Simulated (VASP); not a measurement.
Here is a VASP 6.6.1 calculation.

Contents of INCAR:

```
PREC = Accurate
ENCUT = 600
EDIFF = 1E-7
ISMEAR = 0
SIGMA = 0.1
LREAL = F
LASPH = T
NELM = 100
ALGO = Fast
ISIF = 3
LWAVE = F
LCHARG = F
GGA = PE
IVDW = 12
IBRION = 2
NSW = 70
EDIFFG = -0.005
```

The input KPOINTS:

```
regular mesh
0
Gamma
  14 14 12
```

File POSCAR:

```
TaRu
1.0
    3.0563393349      0.0000000000      0.0000000000
    0.0000000000      3.0563393349      0.0000000000
    0.0000000000      0.0000000000      3.4225963286
Ta Ru
1 1
Direct
    0.5000000000      0.5000000000      0.5000000000
    0.0000000000      0.0000000000      0.0000000000
```

Potentials or basis: VASP PAW PBE potentials, release 64 (Ta_pv, Ru_pv).

Run with:

```bash
$ cat potpaw_PBE.64/Ta_pv/POTCAR potpaw_PBE.64/Ru_pv/POTCAR > POTCAR
$ mpirun -np 1 vasp_std > vasp.out
```

(1) Estimate the space group after relaxing (to 0.05 Å).

(2) What does it give for the dispersion energy per atom?

Answers

(1) P4/mmm (No. 123).

(2) -0.648 eV.

The PBE+D3(BJ) cell relaxation behind this (2 atoms in its input) needed 3.4 min on one MPI rank of Intel Xeon 6975P-C (Granite Rapids). The host was shared with other jobs, which can slow a run.
